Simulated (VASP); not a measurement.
**YCo5: how cutoff and mesh change the moments**

How far do the magnetic moments of YCo5 depend on cutoff and mesh? The starting structure is a measured crystal structure from the Crystallography Open Database. The reference starts from ferromagnetic moments.

Main program and level: VASP 6.6.1; Kohn-Sham DFT with plane waves and PAW; PBEsol.

## (1) Set-up

Symmetry: P6/mmm, No. 191, hexagonal system. Conventional cell: a = 4.942 Å, b = 4.942 Å, c = 3.976 Å, α = 90.00°, β = 90.00°, γ = 120.00°. Nearest to Y lie 18 Co at 2.85 to 3.17 Å. Nearest to Co lie 8 Co at 2.45 to 2.47 Å and 4 Y at 3.17 Å. Nearest to Co lie 9 Co at 2.45 to 2.85 Å and 3 Y at 2.85 Å. Farther neighbours are not listed.

As a file:

```cif
data_structure
_symmetry_space_group_name_H-M 'P 1'
_symmetry_Int_Tables_number 1
_cell_length_a 4.9420
_cell_length_b 4.9420
_cell_length_c 3.9760
_cell_angle_alpha 90.000
_cell_angle_beta 90.000
_cell_angle_gamma 120.000
_cell_volume 84.10
loop_
_atom_site_label
_atom_site_type_symbol
_atom_site_fract_x
_atom_site_fract_y
_atom_site_fract_z
_atom_site_occupancy
Y1 Y 0.00000 0.00000 0.00000 1
Co2 Co 0.00000 0.50000 0.50000 1
Co3 Co 0.50000 0.50000 0.50000 1
Co4 Co 0.50000 0.00000 0.50000 1
Co5 Co 0.66667 0.33333 0.00000 1
Co6 Co 0.33333 0.66667 0.00000 1
```

## (2) Reference run

The input, INCAR:

```
SYSTEM = YCo5
PREC = Accurate
ENCUT = 400
EDIFF = 1E-07
NELM = 200
ISMEAR = 1
SIGMA = 0.15
LREAL = .FALSE.
ALGO = Normal
GGA = PS
NBANDS = 44
ISPIN = 2
MAGMOM = 0 2.4 2.4 2.4 2.4 2.4
LASPH = .TRUE.
LMAXMIX = 4
LORBIT = 11
LWAVE = .FALSE.
LCHARG = .FALSE.
KPAR = 8
```

The input, POSCAR:

```
YCo5
1.0
    4.9420000000      0.0000000000      0.0000000000
   -2.4710000000      4.2798975455      0.0000000000
    0.0000000000      0.0000000000      3.9760000000
Y Co
1 5
Direct
    0.0000000000      0.0000000000      0.0000000000
    0.0000000000      0.5000000000      0.5000000000
    0.5000000000      0.5000000000      0.5000000000
    0.5000000000      0.0000000000      0.5000000000
    0.6666666667      0.3333333333      0.0000000000
    0.3333333333      0.6666666667      0.0000000000
```

The input, KPOINTS:

```
Automatic mesh
0
Gamma
8 8 8
0 0 0
```

Potentials, in the order of the species: Y_sv and Co (PBE family, release 64).

Launch:

```bash
$ mpirun -np 8 vasp_std
```

Output:

```text
[banner, memory and clock lines left out]
running    8 mpi-ranks, on    1 nodes
 distrk:  each k-point on    1 cores,    8 groups
 distr:  one band on    1 cores,    1 groups

 POSCAR found type information on POSCAR Y Co
 POSCAR found :  2 types and       6 ions
|                                                                             |
|           W    W    AA    RRRRR   N    N  II  N    N   GGGG   !!!           |
|           W    W   A  A   R    R  NN   N  II  NN   N  G    G  !!!           |
|           W    W  A    A  R    R  N N  N  II  N N  N  G       !!!           |
|           W WW W  AAAAAA  RRRRR   N  N N  II  N  N N  G  GGG   !            |
|           WW  WW  A    A  R   R   N   NN  II  N   NN  G    G                |
|           W    W  A    A  R    R  N    N  II  N    N   GGGG   !!!           |
|                                                                             |
|     For optimal performance we recommend to set                             |
|       NCORE = 2 up to number-of-cores-per-socket                            |
|     NCORE specifies how many cores store one orbital (NPAR=cpu/NCORE).      |
|     This setting can greatly improve the performance of VASP for DFT.       |
|     The default, NCORE=1 might be grossly inefficient on modern             |
|     multi-core architectures or massively parallel machines. Do your        |
|     Unfortunately you need to use the default for GW and RPA                |
|     calculations (for HF NCORE is supported but not extensively tested      |
|     yet).                                                                   |
|                                                                             |

|                                                                             |
|               ----> ADVICE to this user running VASP <----                  |
|                                                                             |
|     You enforced a specific xc type in the INCAR file but a different       |
|     [... a line on the potential file left out ...]
|     I HOPE YOU KNOW WHAT YOU ARE DOING!                                     |
|                                                                             |

 LDA part: xc-table for (Slater+PW92), standard interpolation
 POSCAR, INCAR and KPOINTS ok, starting setup
 FFT: planning ... GRIDC
 FFT: planning ... GRID_SOFT
 FFT: planning ... GRID
 WAVECAR not read
 entering main loop
       N       E                     dE             d eps       ncg     rms          rms(c)
DAV:   1     0.379472281868E+03    0.37947E+03   -0.20608E+04  8800   0.132E+03
DAV:   2    -0.221100745103E+02   -0.40158E+03   -0.37727E+03  8816   0.324E+02
DAV:   3    -0.516087955622E+02   -0.29499E+02   -0.26692E+02 10012   0.106E+02
DAV:   4    -0.529041906560E+02   -0.12954E+01   -0.12824E+01 13296   0.187E+01
DAV:   5    -0.529261856003E+02   -0.21995E-01   -0.21972E-01 11204   0.235E+00    0.539E+01
DAV:   6    -0.560425456892E+02   -0.31164E+01   -0.74432E+01 10124   0.104E+02    0.333E+01
DAV:   7    -0.574363961066E+02   -0.13939E+01   -0.51028E+01 10196   0.130E+02    0.442E+01
DAV:   8    -0.461943424229E+02    0.11242E+02   -0.19245E+01 11284   0.693E+01    0.187E+01
DAV:   9    -0.460074226117E+02    0.18692E+00   -0.34057E+00 11684   0.218E+01    0.156E+01
DAV:  10    -0.458815530932E+02    0.12587E+00   -0.85289E-01 10752   0.126E+01    0.889E+00
DAV:  11    -0.459041170080E+02   -0.22564E-01   -0.35876E-01 10736   0.638E+00    0.346E+00
DAV:  12    -0.458849151502E+02    0.19202E-01   -0.56869E-02 12732   0.282E+00    0.823E-01
DAV:  13    -0.458863166275E+02   -0.14015E-02   -0.21421E-02 11832   0.132E+00    0.610E-01
DAV:  14    -0.458863434596E+02   -0.26832E-04   -0.23756E-03 11296   0.796E-01    0.281E-01
DAV:  15    -0.458862852197E+02    0.58240E-04   -0.73154E-04 12212   0.261E-01    0.185E-01
DAV:  16    -0.458862305403E+02    0.54679E-04   -0.30417E-04 10256   0.336E-01    0.123E-01
DAV:  17    -0.458862664562E+02   -0.35916E-04   -0.58998E-05 11964   0.157E-01    0.765E-02
DAV:  18    -0.458862474574E+02    0.18999E-04   -0.36151E-05 12520   0.102E-01    0.227E-02
DAV:  19    -0.458862489743E+02   -0.15169E-05   -0.71083E-06 12120   0.363E-02    0.981E-03
DAV:  20    -0.458862489324E+02    0.41942E-07   -0.61220E-07 10788   0.765E-03
   1 F= -.45886249E+02 E0= -.45883164E+02  d E =-.925349E-02  mag=     7.1364
```

The job ended after 28 s (8 MPI ranks of Intel Xeon 6975P-C (Granite Rapids), shared host; peak memory 2.8 GiB; 3.6 min of CPU time).

Lines that name or quote the potential files are left out of all logs, and their timing lines are given in words.

OUTCAR, selected parts (step 2):

```text
ion  position               nearest neighbor table
   1  0.000  0.000  0.000-   5 2.85   6 2.85   6 2.85   5 2.85   5 2.85   6 2.85   2 3.17   3 3.17
                             2 3.17   2 3.17   2 3.17   3 3.17   3 3.17   3 3.17   4 3.17   4 3.17
   2  0.000  0.500  0.500-   5 2.45   6 2.45   5 2.45   6 2.45   4 2.47   4 2.47   3 2.47   3 2.47
                             1 3.17   1 3.17   1 3.17   1 3.17
   3  0.500  0.500  0.500-   5 2.45   6 2.45   5 2.45   6 2.45   4 2.47   4 2.47   2 2.47   2 2.47
                             1 3.17   1 3.17   1 3.17   1 3.17
   4  0.500  0.000  0.500-   5 2.45   6 2.45   5 2.45   6 2.45   2 2.47   3 2.47   3 2.47   2 2.47
                             1 3.17   1 3.17   1 3.17   1 3.17
   5  0.667  0.333  0.000-   4 2.45   4 2.45   2 2.45   2 2.45   3 2.45   3 2.45   6 2.85   1 2.85
                             6 2.85   1 2.85   1 2.85   6 2.85
   6  0.333  0.667  0.000-   4 2.45   4 2.45   2 2.45   2 2.45   3 2.45   3 2.45   5 2.85   1 2.85
                             5 2.85   1 2.85   1 2.85   5 2.85

  LATTYP: Found a hexagonal cell.
 ALAT       =     4.9420000000
 C/A-ratio  =     0.8045325779

 Subroutine GETGRP returns: Found 24 space group operations
 (whereof 24 operations were pure point group operations)

The static configuration has the point symmetry D_6h.

 Found     50 irreducible k-points:

   k-points           NKPTS =     50   k-points in BZ     NKDIM =     50   number of bands    NBANDS=     44

   dimension x,y,z NGX =    32 NGY =   32 NGZ =   28
   dimension x,y,z NGXF=    64 NGYF=   64 NGZF=   56

   ENCUT  =  400.0 eV  29.40 Ry    5.42 a.u.   8.06  8.06  6.48*2*pi/ulx,y,z

   NELECT =      56.0000    total number of electrons

 k-points in reciprocal lattice and weights: Automatic mesh
   0.00000000  0.00000000  0.00000000       0.002
   0.12500000 -0.00000000  0.00000000       0.012
   0.25000000 -0.00000000  0.00000000       0.012
   0.37500000 -0.00000000  0.00000000       0.012
   0.50000000 -0.00000000  0.00000000       0.006
   0.12500000  0.12500000  0.00000000       0.012
   0.25000000  0.12500000  0.00000000       0.023
   0.37500000  0.12500000  0.00000000       0.023
   0.25000000  0.25000000  0.00000000       0.012
[...]
0.25000000  0.25000000  0.50000000       0.012
   0.37500000  0.25000000  0.50000000       0.012

 average (electrostatic) potential at core
       1 -32.1354       2 -80.7256       3 -80.7256       4 -80.7256       5 -80.7122
       6 -80.7122

 E-fermi :   7.5622

 spin component 1
 k-point     1 :       0.0000    0.0000    0.0000
  band No.  band energies     occupation
    ...
     26       6.2463      1.00000
     27       6.2463      1.00000
     28       7.0916      1.00004
     29       7.0945      1.00005
     30       7.0945      1.00005
     31       8.5374     -0.00000
     32       8.7476     -0.00000
     33       8.7476     -0.00000
     34       8.9888     -0.00000
     35       9.6145     -0.00000
    ...

 k-point     2 :       0.1250   -0.0000    0.0000
  band No.  band energies     occupation
    ...
     26       6.2253      1.00000
     27       6.2333      1.00000
     28       6.8723      1.00000
     29       6.9387      1.00000
     30       7.0948      1.00005
     31       7.5752      0.42680
     32       8.6991     -0.00000
     33       9.0230     -0.00000
     34       9.1049     -0.00000
     35       9.9063     -0.00000
    ...

 k-point     3 :       0.2500   -0.0000    0.0000
  band No.  band energies     occupation
    ...
     27       6.1886      1.00000
     28       6.4180      1.00000
     29       6.5598      1.00000
     30       6.7946      1.00000
     31       7.0957      1.00005
     32       8.3102     -0.00000
     33       8.6902     -0.00000
     34       9.3155     -0.00000
     35      10.2927     -0.00000
     36      10.4233     -0.00000
    ...

 k-point     4 :       0.3750   -0.0000    0.0000
  band No.  band energies     occupation
    ...
     27       6.1233      1.00000
     28       6.1299      1.00000
     29       6.1919      1.00000
     30       6.3569      1.00000
     31       7.0968      1.00005
     32       7.8452     -0.01132
     33       8.7668     -0.00000
     34       9.4863     -0.00000
     35      10.2195     -0.00000
     36      10.5237     -0.00000
    ...

 k-point     5 :       0.5000   -0.0000    0.0000
  band No.  band energies     occupation
    ...
     27       6.0799      1.00000
     28       6.1041      1.00000
     29       6.1179      1.00000
     30       6.2232      1.00000
     31       7.0972      1.00005
     32       7.6924     -0.00558
     33       8.8184     -0.00000
     34       9.5533     -0.00000
     35      10.1571     -0.00000
     36      10.5298     -0.00000
    ...

 k-point     6 :       0.1250    0.1250    0.0000
  band No.  band energies     occupation
    ...
     27       6.2074      1.00000
     28       6.5452      1.00000
     29       6.6352      1.00000
     30       7.0890      1.00004
     31       7.0953      1.00005
     32       8.0777     -0.00001
     33       9.0854     -0.00000
     34       9.2679     -0.00000
     35      10.1241     -0.00000
     36      10.4694     -0.00000
    ...

  Total       -5.0882521     -5.0882521     -5.7762461     -0.0000000      0.0000000      0.0000000
  in kB      -96.9385939    -96.9385939   -110.0458782     -0.0000000      0.0000000      0.0000000
  external PRESSURE =    -101.3076887 kB  Pullay stress =       0.0000000 kB

  energy-cutoff  :      400.00
  volume of cell :       84.10
      direct lattice vectors                 reciprocal lattice vectors
     4.942000000  0.000000000  0.000000000     0.202347228  0.116825226  0.000000000
    -2.471000000  4.279897545  0.000000000     0.000000000  0.233650453  0.000000000
     0.000000000  0.000000000  3.976000000     0.000000000  0.000000000  0.251509054

 POSITION                                       TOTAL-FORCE (eV/Angst)
 -----------------------------------------------------------------------------------
      0.00000      0.00000      0.00000         0.000000     -0.000000      0.000000
     -1.23550      2.13995      1.98800         0.000000     -0.000000      0.000000
      1.23550      2.13995      1.98800         0.000000     -0.000000      0.000000
      2.47100      0.00000      1.98800         0.000000     -0.000000      0.000000
      2.47100      1.42663      0.00000        -0.000000      0.000000      0.000000
     -0.00000      2.85327      0.00000         0.000000     -0.000000     -0.000000
 -----------------------------------------------------------------------------------
    total drift:                               -0.000000      0.000000     -0.000000

  FREE ENERGIE OF THE ION-ELECTRON SYSTEM (eV)
  ---------------------------------------------------
  free  energy   TOTEN  =       -45.8862489324 eV

  energy  without entropy=      -45.8769954472  energy(sigma->0) =      -45.88316444

 total charge
# of ion       s       p       d       f       tot
--------------------------------------------------
    1        2.226   6.406   1.019   0.048   9.699
    2        0.507   0.469   7.224   0.000   8.199
    3        0.507   0.469   7.224   0.000   8.199
    4        0.507   0.469   7.224   0.000   8.199
    5        0.504   0.454   7.254   0.000   8.212
    6        0.504   0.454   7.254   0.000   8.212
--------------------------------------------------
tot          4.754   8.722  37.199   0.048  50.722

 magnetization (x)
# of ion       s       p       d       f       tot
--------------------------------------------------
    1       -0.015  -0.079  -0.216  -0.002  -0.312
    2       -0.005  -0.034   1.582   0.000   1.543
    3       -0.005  -0.034   1.582   0.000   1.543
    4       -0.005  -0.034   1.582   0.000   1.543
    5        0.003  -0.039   1.548   0.000   1.512
    6        0.003  -0.039   1.548   0.000   1.512
--------------------------------------------------
tot         -0.024  -0.258   7.626  -0.002   7.341

[... 6 further parts left out ...]
```

The PAW data sets were made with PBE, which is usual practice but a small mismatch for other functionals. At this level the cell is under a tension of 10.1 GPa, so at these settings it is away from equilibrium.

Reference: the moments inside the Co spheres have a mean size of 1.53 μB, and the cell carries 7.14 μB, with no gap.

## (3) Run with a 4×4×4 mesh

Against step 2 the input has a 4×4×4 mesh.

INCAR is that of step 2.

POSCAR is that of step 2.

The input, KPOINTS:

```
Automatic mesh
0
Gamma
4 4 4
0 0 0
```

Launch:

```bash
$ mpirun -np 8 vasp_std
```

Output:

```text
[banner, memory and clock lines left out]
running    8 mpi-ranks, on    1 nodes
[...]
[... a notice as in an earlier step ...]

 [... a notice as in an earlier step ...]

 LDA part: xc-table for (Slater+PW92), standard interpolation
 POSCAR, INCAR and KPOINTS ok, starting setup
[...]
entering main loop
       N       E                     dE             d eps       ncg     rms          rms(c)
DAV:   1     0.381582189860E+03    0.38158E+03   -0.20619E+04  2112   0.132E+03
DAV:   2    -0.222096879713E+02   -0.40379E+03   -0.37899E+03  2112   0.324E+02
DAV:   3    -0.515275008121E+02   -0.29318E+02   -0.26661E+02  2320   0.106E+02
DAV:   4    -0.529038375274E+02   -0.13763E+01   -0.13613E+01  3216   0.190E+01
[...]
DAV:  20    -0.459017436957E+02    0.12675E-06   -0.50068E-07  2404   0.603E-03    0.454E-03
DAV:  21    -0.459017435775E+02    0.11820E-06   -0.28843E-07  1448   0.446E-03    0.190E-03
DAV:  22    -0.459017436624E+02   -0.84881E-07   -0.10902E-07  1280   0.312E-03
   1 F= -.45901744E+02 E0= -.45894962E+02  d E =-.203451E-01  mag=     7.1987
```

It took 16 s on 8 MPI ranks; peak memory 1.9 GiB.

Parts of OUTCAR (step 3):

```text
  Total       -5.1340922     -5.1340922     -5.3547710      0.0000000     -0.0000000      0.0000000
  in kB      -97.8119147    -97.8119147   -102.0161645      0.0000000     -0.0000000      0.0000000
  external PRESSURE =     -99.2133313 kB  Pullay stress =       0.0000000 kB

 POSITION                                       TOTAL-FORCE (eV/Angst)
 -----------------------------------------------------------------------------------
      0.00000      0.00000      0.00000         0.000000     -0.000000      0.000000
     -1.23550      2.13995      1.98800         0.000000     -0.000000      0.000000
      1.23550      2.13995      1.98800         0.000000     -0.000000      0.000000
      2.47100      0.00000      1.98800         0.000000     -0.000000      0.000000
      2.47100      1.42663      0.00000        -0.000000      0.000000      0.000000
     -0.00000      2.85327      0.00000        -0.000000     -0.000000     -0.000000
 -----------------------------------------------------------------------------------
    total drift:                               -0.000000      0.000000     -0.000000

  FREE ENERGIE OF THE ION-ELECTRON SYSTEM (eV)
  ---------------------------------------------------
  free  energy   TOTEN  =       -45.9017436624 eV

  energy  without entropy=      -45.8813985394  energy(sigma->0) =      -45.89496195

 magnetization (x)
# of ion       s       p       d       f       tot
--------------------------------------------------
    1       -0.012  -0.078  -0.218  -0.002  -0.311
    2       -0.005  -0.034   1.600   0.000   1.561
    3       -0.005  -0.034   1.600   0.000   1.561
    4       -0.005  -0.034   1.600   0.000   1.561
    5        0.001  -0.038   1.549   0.000   1.512
    6        0.001  -0.038   1.549   0.000   1.512
--------------------------------------------------
tot         -0.024  -0.255   7.678  -0.002   7.397

[... 1 part as in an earlier step ...]

[... 2 further parts left out ...]
[key lines of the parts left out:]
E-fermi :   7.5661
```

A 4×4×4 mesh: the moments inside the Co spheres have a mean size of 1.54 μB, and the cell carries 7.20 μB, with no gap.

## (4) Run with a 10×10×10 mesh

Against step 2 the input has a 10×10×10 mesh.

INCAR is that of step 3.

POSCAR is that of step 3.

The input, KPOINTS:

```
Automatic mesh
0
Gamma
10 10 10
0 0 0
```

Launch:

```bash
$ mpirun -np 8 vasp_std
```

Output:

```text
[... set-up lines as in an earlier step ...]
 entering main loop
       N       E                     dE             d eps       ncg     rms          rms(c)
DAV:   1     0.378281606752E+03    0.37828E+03   -0.20555E+04 14784   0.132E+03
DAV:   2    -0.225194419000E+02   -0.40080E+03   -0.37652E+03 14792   0.323E+02
DAV:   3    -0.516486957461E+02   -0.29129E+02   -0.26475E+02 16848   0.106E+02
DAV:   4    -0.528987090665E+02   -0.12500E+01   -0.12371E+01 21996   0.183E+01
[...]
DAV:  19    -0.458937699680E+02   -0.48427E-06   -0.79984E-06 18644   0.207E-02    0.915E-03
DAV:  20    -0.458937701437E+02   -0.17569E-06   -0.46865E-07 16468   0.936E-03    0.425E-03
DAV:  21    -0.458937701935E+02   -0.49805E-07   -0.29190E-07 12308   0.438E-03
   1 F= -.45893770E+02 E0= -.45891974E+02  d E =-.538893E-02  mag=     7.1125
```

Elapsed: 41 s, on 8 MPI ranks; peak memory 3.5 GiB.

(Part 1 of 2 ends here.)

[Lines on the potential files, build, host, timing and source positions are cut from VASP's logs without a mark.]

[Logs are printed without paths, hosts, clocks, repeated set-up lines and the standing remarks that a program may print on its own settings, such as how far it seeks lower states.]

[Hosts, paths, dates, database ids (printed as entryN), source tags and the programs' standing remarks are cut or masked in the printed files.]
